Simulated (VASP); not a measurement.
# ZnSe (F-43m) in VASP: single point with r2SCAN

Aim: the single point of ZnSe with r2SCAN.

Everything below comes from runs of VASP 6.6.1. Logs are shortened: lines on timing, memory, paths and dates and some standing lists are left out, and cuts for length are marked.

**What was measured.**

“Alloy Disordering Effects on the Thermal Conductivity and Energy Gap Temperature Dependence of Cd1−xZnxSe Ternary Crystals Grown by the Bridgman Method”, 2023, pmc:10253836 reports, for a bulk crystal of ZnSe at 300 K: band gap 2.695 ± 0.003 eV (an exciton energy, a little under the gap).

The results are compared with them further down.

## 1. The cell of the first run

The structure is cubic, space group F-43m (No. 216). Conventional cell: a = 5.665 Å, b = 5.665 Å, c = 5.665 Å, α = 90.00°, β = 90.00°, γ = 90.00°. Within 3.2 Å of Zn (site symmetry -43m) lie 4 Se at 2.45 Å. Within 3.2 Å of Se (site symmetry -43m) lie 4 Zn at 2.45 Å.

## 2. Single point, r2SCAN

File POSCAR:

```
ZnSe
1.0
    0.0000000000      2.8324246719      2.8324246719
    2.8324246719      0.0000000000      2.8324246719
    2.8324246719      2.8324246719      0.0000000000
Zn Se
1 1
Direct
    0.0000000000      0.0000000000      0.0000000000
    0.2500000000      0.2500000000      0.2500000000
```

File INCAR.step1:

```
  PREC = Accurate
  ENCUT = 550
  ISMEAR = 0
  SIGMA = 0.01
  LREAL = F
  LASPH = T
  NELM = 120
  NBANDS = 16
  GGA = PE
  ALGO = Normal
  EDIFF = 1E-5
  LWAVE = T
  LCHARG = F
  GGA_COMPAT = F
```

File INCAR.step2:

```
  PREC = Accurate
  ENCUT = 550
  EDIFF = 1E-6
  ISMEAR = 0
  SIGMA = 0.01
  LREAL = F
  LASPH = T
  NELM = 120
  ALGO = Normal
  ISIF = 2
  LWAVE = F
  LCHARG = T
  METAGGA = R2SCAN
  LMIXTAU = T
  LELF = T
  LVHAR = T
  NBANDS = 16
  ISTART = 1
  GGA_COMPAT = F
```

File KPOINTS:

```
Automatic mesh
0
Gamma
  6 6 6
```

Potentials or basis: VASP PAW PBE potentials, release 64 (Zn, Se).

On the command line:

```bash
cat potpaw_PBE.64/Zn/POTCAR potpaw_PBE.64/Se/POTCAR > POTCAR
cp INCAR.step1 INCAR
mpirun -np 1 vasp_std > vasp.out
cp INCAR.step2 INCAR
mpirun -np 1 vasp_std > vasp.out
```

OUTCAR:

```text
PREC = Accurate
   ENCUT = 550
   EDIFF = 1E-6
   ISMEAR = 0
   LREAL = F
   LASPH = T
   NELM = 120
   ISIF = 2
   METAGGA = R2SCAN
   ISTART = 1

 ion  position               nearest neighbor table
   1  0.000  0.000  0.000-   2 2.45   2 2.45   2 2.45   2 2.45
   2  0.250  0.250  0.250-   1 2.45   1 2.45   1 2.45   1 2.45

  LATTYP: Found a face centered cubic cell.
 ALAT       =     5.6648493438

  Lattice vectors:

 A1 = (   0.0000000000,   2.8324246719,   2.8324246719)
 A2 = (   2.8324246719,   0.0000000000,   2.8324246719)
 A3 = (   2.8324246719,   2.8324246719,   0.0000000000)

Analysis of symmetry for initial positions (statically):
=====================================================================
 Subroutine PRICEL returns:
 Original cell was already a primitive cell.

 Routine SETGRP: Setting up the symmetry group for a
 face centered cubic supercell.

 Subroutine GETGRP returns: Found 24 space group operations
 (whereof 24 operations were pure point group operations)
 out of a pool of 48 trial point group operations.

The static configuration has the point symmetry T_d .

Analysis of symmetry for dynamics (positions and initial velocities):
=====================================================================
 Subroutine PRICEL returns:
 Original cell was already a primitive cell.

 Routine SETGRP: Setting up the symmetry group for a
 face centered cubic supercell.

 Subroutine GETGRP returns: Found 24 space group operations
 (whereof 24 operations were pure point group operations)
 out of a pool of 48 trial point group operations.

The dynamic configuration has the point symmetry T_d .

 Subroutine INISYM returns: Found 24 space group operations
 (whereof 24 operations are pure point group operations),
 and found     1 'primitive' translations

----------------------------------------------------------------------------------------

                                     Primitive cell

  volume of cell :      45.4470

  direct lattice vectors                    reciprocal lattice vectors
     0.000000000  2.832424672  2.832424672    -0.176527201  0.176527201  0.176527201
     2.832424672  0.000000000  2.832424672     0.176527201 -0.176527201  0.176527201
     2.832424672  2.832424672  0.000000000     0.176527201  0.176527201 -0.176527201

  length of vectors
     4.005653385  4.005653385  4.005653385     0.305754081  0.305754081  0.305754081

  position of ions in fractional coordinates (direct lattice)
     0.000000000  0.000000000  0.000000000
     0.250000000  0.250000000  0.250000000

  ion indices of the primitive-cell ions
   primitive index   ion index
                 1           1
                 2           2

----------------------------------------------------------------------------------------

 KPOINTS: Automatic mesh

Automatic generation of k-mesh.
 Grid dimensions read from file:
 generate k-points for:    6    6    6

 Generating k-lattice:

  Cartesian coordinates                     Fractional coordinates (reciprocal lattice)
    -0.029421200  0.029421200  0.029421200     0.166666667  0.000000000  0.000000000
     0.029421200 -0.029421200  0.029421200     0.000000000  0.166666667  0.000000000
     0.029421200  0.029421200 -0.029421200     0.000000000  0.000000000  0.166666667

  Length of vectors
     0.050959014  0.050959014  0.050959014

  Shift w.r.t. Gamma in fractional coordinates (k-lattice)
     0.000000000  0.000000000  0.000000000

 Subroutine IBZKPT returns following result:
 ===========================================

 Found     16 irreducible k-points:

 Following reciprocal coordinates:
            Coordinates               Weight
  0.000000  0.000000  0.000000      1.000000
  0.166667  0.000000  0.000000      8.000000
  0.333333  0.000000  0.000000      8.000000
  0.500000  0.000000  0.000000      4.000000
  0.166667  0.166667  0.000000      6.000000
  0.333333  0.166667  0.000000     24.000000
[... 8 lines left out ...]
 -0.333333  0.333333  0.166667     24.000000
 -0.333333  0.500000  0.166667     12.000000
   k-points           NKPTS =     16   k-points in BZ     NKDIM =     16   number of bands    NBANDS=     16
   number of dos      NEDOS =    301   number of ions     NIONS =      2
   total plane-waves  NPLWV =  32768
   dimension x,y,z NGX =    32 NGY =   32 NGZ =   32
   dimension x,y,z NGXF=    64 NGYF=   64 NGZF=   64
   ions per type =               1   1
   NGX,Y,Z   is equivalent  to a cutoff of  13.28, 13.28, 13.28 a.u.
   NGXF,Y,Z  is equivalent  to a cutoff of  26.56, 26.56, 26.56 a.u.
 SYSTEM =  unknown system
   PREC   = accura    normal or accurate (medium, high low for compatibility)
   ISTART =      1    job   : 0-new  1-cont  2-samecut
   ICHARG =      0    charge: 1-file 2-atom 10-const
   ISPIN  =      1    spin polarized calculation?
   LNONCOLLINEAR =      F non collinear calculations
   LSORBIT =      F    spin-orbit coupling
   LASPH  =      T    aspherical Exc in radial PAW
   ENCUT  =  550.0 eV  40.42 Ry    6.36 a.u.   7.66  7.66  7.66*2*pi/ulx,y,z
   NELM   =    120;   NELMIN=  2; NELMDL=  0     # of ELM steps
   EDIFF  = 0.1E-05   stopping-criterion for ELM
   LREAL  =      F    real-space projection
   EDIFFG = 0.1E-04   stopping-criterion for IOM
   NSW    =      0    number of steps for IOM
   IBRION =     -1    ionic relax: 0-MD 1-quasi-New 2-CG
   NFREE  =      0    steps in history (QN), initial steepest desc. (CG)
   ISIF   =      2    stress and relaxation
   ISYM   =      2    0-nonsym 1-usesym 2-fastsym
   POTIM  = 0.5000    time-step for ionic-motion
   TEBEG  =    0.0;   TEEND  =   0.0 temperature during run
   PSTRESS=    0.0 pullay stress
   NELECT =      18.0000    total number of electrons
   NUPDOWN=      -1.0000    fix difference up-down
   EMIN   =  10.00;   EMAX   =-10.00  energy-range for DOS
   EFERMI =   0.00;   METHOD = LEGACY
   ISMEAR =     0;   SIGMA  =   0.01  broadening in eV -4-tet -1-fermi 0-gaus
   EFERMI_NEDOS =   21; number of points for ismear=-14 and -15
   IALGO  =     38    algorithm
   IMIX   =      4    mixing-type and parameters
     AMIX     =   0.40;   BMIX     =  1.00
     AMIX_MAG =   1.60;   BMIX_MAG =  1.00
  volume/ion in A,a.u.               =      22.72       153.35
  Fermi-wavevector in a.u.,A,eV,Ry     =   1.202257  2.271936 19.666157  1.445422
  Thomas-Fermi vector in A             =   2.338043
   LORBIT       =      0    0 simple, 1 ext, 2 COOP (PROOUT), +10 PAW based schemes
   METAGGA = R2SCAN    functional components
   LHFCALC =     F    Hartree Fock is set to
   AEXX    =    0.0000 exact exchange contribution
   IVDW    =     0    specifies the selected vdW correction
   LEPSILON=     F    determine dielectric tensor
   LRPA    =     F    only Hartree local field effects (RPA)
 non-spin polarized calculation
 Gauss-broadening in eV      SIGMA  =   0.01
  energy-cutoff  :      550.00
  volume of cell :       45.45
 maximum number of plane-waves:      1363
 NGX is ok and might be reduce to    32
   NGX = 15   NGY = 15   NGZ = 15

 number of electron      17.9999990 magnetization

 Free energy of the ion-electron system (eV)
  ---------------------------------------------------
  ext. energy  EPLUGINS =         0.00000000
  ---------------------------------------------------
  free energy    TOTEN  =       -24.90526074 eV

  energy without entropy =      -24.90526074  energy(sigma->0) =      -24.90526074

 E-fermi :   1.4498     XC(G=0):  -9.9260

 val. band max:        1.3132621193   @ k =   0.0000   0.0000   0.0000
 cond. band min:       3.1856787341   @ k =   0.0000   0.0000   0.0000
 fundamental gap:      1.8724166148
 Fermi energy:         1.4497615124

 k-point     1 :       0.0000    0.0000    0.0000
  band No.  band energies     occupation
      1     -12.4093      2.00000
      2      -5.3887      2.00000
      3      -5.3887      2.00000
      4      -5.3887      2.00000
      5      -4.9795      2.00000
      6      -4.9795      2.00000
[... 8 lines left out ...]
     15      13.3426      0.00000
     16      13.3426      0.00000

 k-point     2 :       0.1667    0.0000    0.0000
  band No.  band energies     occupation
      1     -12.2285      2.00000
      2      -5.3682      2.00000
      3      -5.3604      2.00000
      4      -5.3604      2.00000
      5      -4.9812      2.00000
      6      -4.9812      2.00000
[... 8 lines left out ...]
     15      12.3267      0.00000
     16      12.9992      0.00000

 k-point     3 :       0.3333    0.0000    0.0000
  band No.  band energies     occupation
      1     -11.8229      2.00000
      2      -5.3116      2.00000
      3      -5.3116      2.00000
      4      -5.2009      2.00000
      5      -4.9734      2.00000
      6      -4.9734      2.00000
[... 8 lines left out ...]
     15      12.9742      0.00000
     16      12.9742      0.00000

 k-point     4 :       0.5000    0.0000    0.0000
  band No.  band energies     occupation
      1     -11.5915      2.00000
      2      -5.2929      2.00000
      3      -5.2929      2.00000
      4      -4.9621      2.00000
      5      -4.9621      2.00000
      6      -4.8241      2.00000
[... 8 lines left out ...]
     15      15.1332      0.00000
     16      15.1332      0.00000

 k-point     5 :       0.1667    0.1667    0.0000
  band No.  band energies     occupation
      1     -12.1679      2.00000
      2      -5.3963      2.00000
      3      -5.3334      2.00000
      4      -5.3334      2.00000
      5      -4.9980      2.00000
      6      -4.9670      2.00000
[... 8 lines left out ...]
     15      13.7514      0.00000
     16      14.0702      0.00000

 k-point     6 :       0.3333    0.1667    0.0000
  band No.  band energies     occupation
      1     -11.8334      2.00000
      2      -5.3450      2.00000
      3      -5.2766      2.00000
      4      -5.2508      2.00000
      5      -4.9921      2.00000
      6      -4.9568      2.00000
[... 8 lines left out ...]
     15      14.1483      0.00000
     16      14.5480      0.00000

 k-point     7 :       0.5000    0.1667    0.0000
  band No.  band energies     occupation
      1     -11.5285      2.00000
      2      -5.2893      2.00000
      3      -5.2511      2.00000
      4      -5.0362      2.00000
      5      -4.9580      2.00000
      6      -4.8467      2.00000
[... 8 lines left out ...]
     15      14.8570      0.00000
     16      15.1712      0.00000

 k-point     8 :      -0.3333    0.1667    0.0000
  band No.  band energies     occupation
      1     -11.6064      2.00000
      2      -5.2838      2.00000
      3      -5.2719      2.00000
      4      -5.0653      2.00000
      5      -4.9837      2.00000
      6      -4.9292      2.00000
[... 8 lines left out ...]
     15      13.7275      0.00000
     16      15.2219      0.00000

 k-point     9 :      -0.1667    0.1667    0.0000
  band No.  band energies     occupation
      1     -11.9693      2.00000
      2      -5.3261      2.00000
      3      -5.3207      2.00000
      4      -5.3040      2.00000
      5      -4.9947      2.00000
      6      -4.9639      2.00000
[... 8 lines left out ...]
     15      13.2061      0.00000
     16      14.7285      0.00000

 k-point    10 :       0.3333    0.3333    0.0000
  band No.  band energies     occupation
      1     -11.6245      2.00000
      2      -5.3651      2.00000
      3      -5.2013      2.00000
      4      -5.2013      2.00000
      5      -4.9788      2.00000
      6      -4.9418      2.00000
[... 8 lines left out ...]
     15      14.8957      0.00000
     16      17.3528      0.00000

 k-point    11 :       0.5000    0.3333    0.0000
  band No.  band energies     occupation
      1     -11.3897      2.00000
      2      -5.3027      2.00000
      3      -5.1638      2.00000
      4      -5.1200      2.00000
      5      -4.9434      2.00000
      6      -4.8271      2.00000
[... 8 lines left out ...]
     15      15.4951      0.00000
     16      16.3771      0.00000

 k-point    12 :      -0.3333    0.3333    0.0000
  band No.  band energies     occupation
      1     -11.3827      2.00000
      2      -5.2750      2.00000
      3      -5.1971      2.00000
      4      -5.0262      2.00000
      5      -4.9715      2.00000
      6      -4.7525      2.00000
[... 8 lines left out ...]
     15      13.0729      0.00000
     16      17.7110      0.00000

 k-point    13 :       0.5000    0.5000    0.0000
  band No.  band energies     occupation
      1     -11.3130      2.00000
      2      -5.3302      2.00000
      3      -5.1207      2.00000
      4      -5.1207      2.00000
      5      -4.9293      2.00000
      6      -4.8001      2.00000
[... 8 lines left out ...]
     15      15.9094      0.00000
     16      16.4323      0.00000

 k-point    14 :       0.5000    0.3333    0.1667
  band No.  band energies     occupation
      1     -11.5409      2.00000
      2      -5.2833      2.00000
      3      -5.2375      2.00000
      4      -5.1264      2.00000
      5      -4.9628      2.00000
      6      -4.9172      2.00000
[... 8 lines left out ...]
     15      14.9677      0.00000
     16      16.4066      0.00000

 k-point    15 :      -0.3333    0.3333    0.1667
  band No.  band energies     occupation
      1     -11.3827      2.00000
      2      -5.2623      2.00000
      3      -5.2072      2.00000
      4      -5.0203      2.00000
      5      -4.9870      2.00000
      6      -4.7377      2.00000
[... 8 lines left out ...]
     15      15.1531      0.00000
     16      16.0786      0.00000

 k-point    16 :      -0.3333    0.5000    0.1667
  band No.  band energies     occupation
      1     -11.3092      2.00000
      2      -5.2716      2.00000
      3      -5.1559      2.00000
      4      -5.0731      2.00000
      5      -4.9654      2.00000
      6      -4.7085      2.00000
[... 8 lines left out ...]
     15      15.7742      0.00000
     16      16.3097      0.00000

------------------------ aborting loop because EDIFF is reached ----------------------------------------

  FORCE on cell =-STRESS in cart. coord.  units (eV):
  Direction    XX          YY          ZZ          XY          YZ          ZX
  --------------------------------------------------------------------------------------
  -------------------------------------------------------------------------------------
  Total        0.0381289      0.0381289      0.0381289      0.0000000      0.0000000      0.0000000
  in kB        1.3441863      1.3441863      1.3441863      0.0000000      0.0000000      0.0000000
  external PRESSURE =       1.3441863 kB  Pullay stress =       0.0000000 kB

 VOLUME and BASIS-vectors are now :
 -----------------------------------------------------------------------------
  energy-cutoff  :      550.00
  volume of cell :       45.45
      direct lattice vectors                 reciprocal lattice vectors
     0.000000000  2.832424672  2.832424672    -0.176527201  0.176527201  0.176527201
     2.832424672  0.000000000  2.832424672     0.176527201 -0.176527201  0.176527201
     2.832424672  2.832424672  0.000000000     0.176527201  0.176527201 -0.176527201

 POSITION                                       TOTAL-FORCE (eV/Angst)
 -----------------------------------------------------------------------------------
      0.00000      0.00000      0.00000         0.000000     -0.000000      0.000000
      1.41621      1.41621      1.41621        -0.000000      0.000000     -0.000000
 -----------------------------------------------------------------------------------
    total drift:                                0.000000      0.000000     -0.000000

  FREE ENERGIE OF THE ION-ELECTRON SYSTEM (eV)
  ---------------------------------------------------
  free  energy   TOTEN  =       -24.9052607355 eV

  energy  without entropy=      -24.9052607355  energy(sigma->0) =      -24.90526074
```

Run time: 52 s. Hardware: 1 thread of Intel Xeon 8481C, shared host; peak memory 0.19 GiB.

What came out:

```
Free energy            : -24.9053 eV
Pressure               : 0.1 GPa
Band gap on the k mesh : 1.87 eV
```

Caveat: the PAW data sets were made with another functional, which shifts forces and pressure a little.

## 3. How close it comes

Step 2. Measured gap of ZnSe: 2.695 eV (an exciton energy, a little under the gap; 300 K; “Alloy Disordering Effects on the Thermal Conductivity and Energy Gap Temperature Dependence of Cd1−xZnxSe Ternary Crystals Grown by the Bridgman Method”, 2023, pmc:10253836). This calculation gives 1.87 eV (-0.82 eV). Spin-orbit coupling on Se is left out. The value is that of r2SCAN, without temperature or zero-point motion.
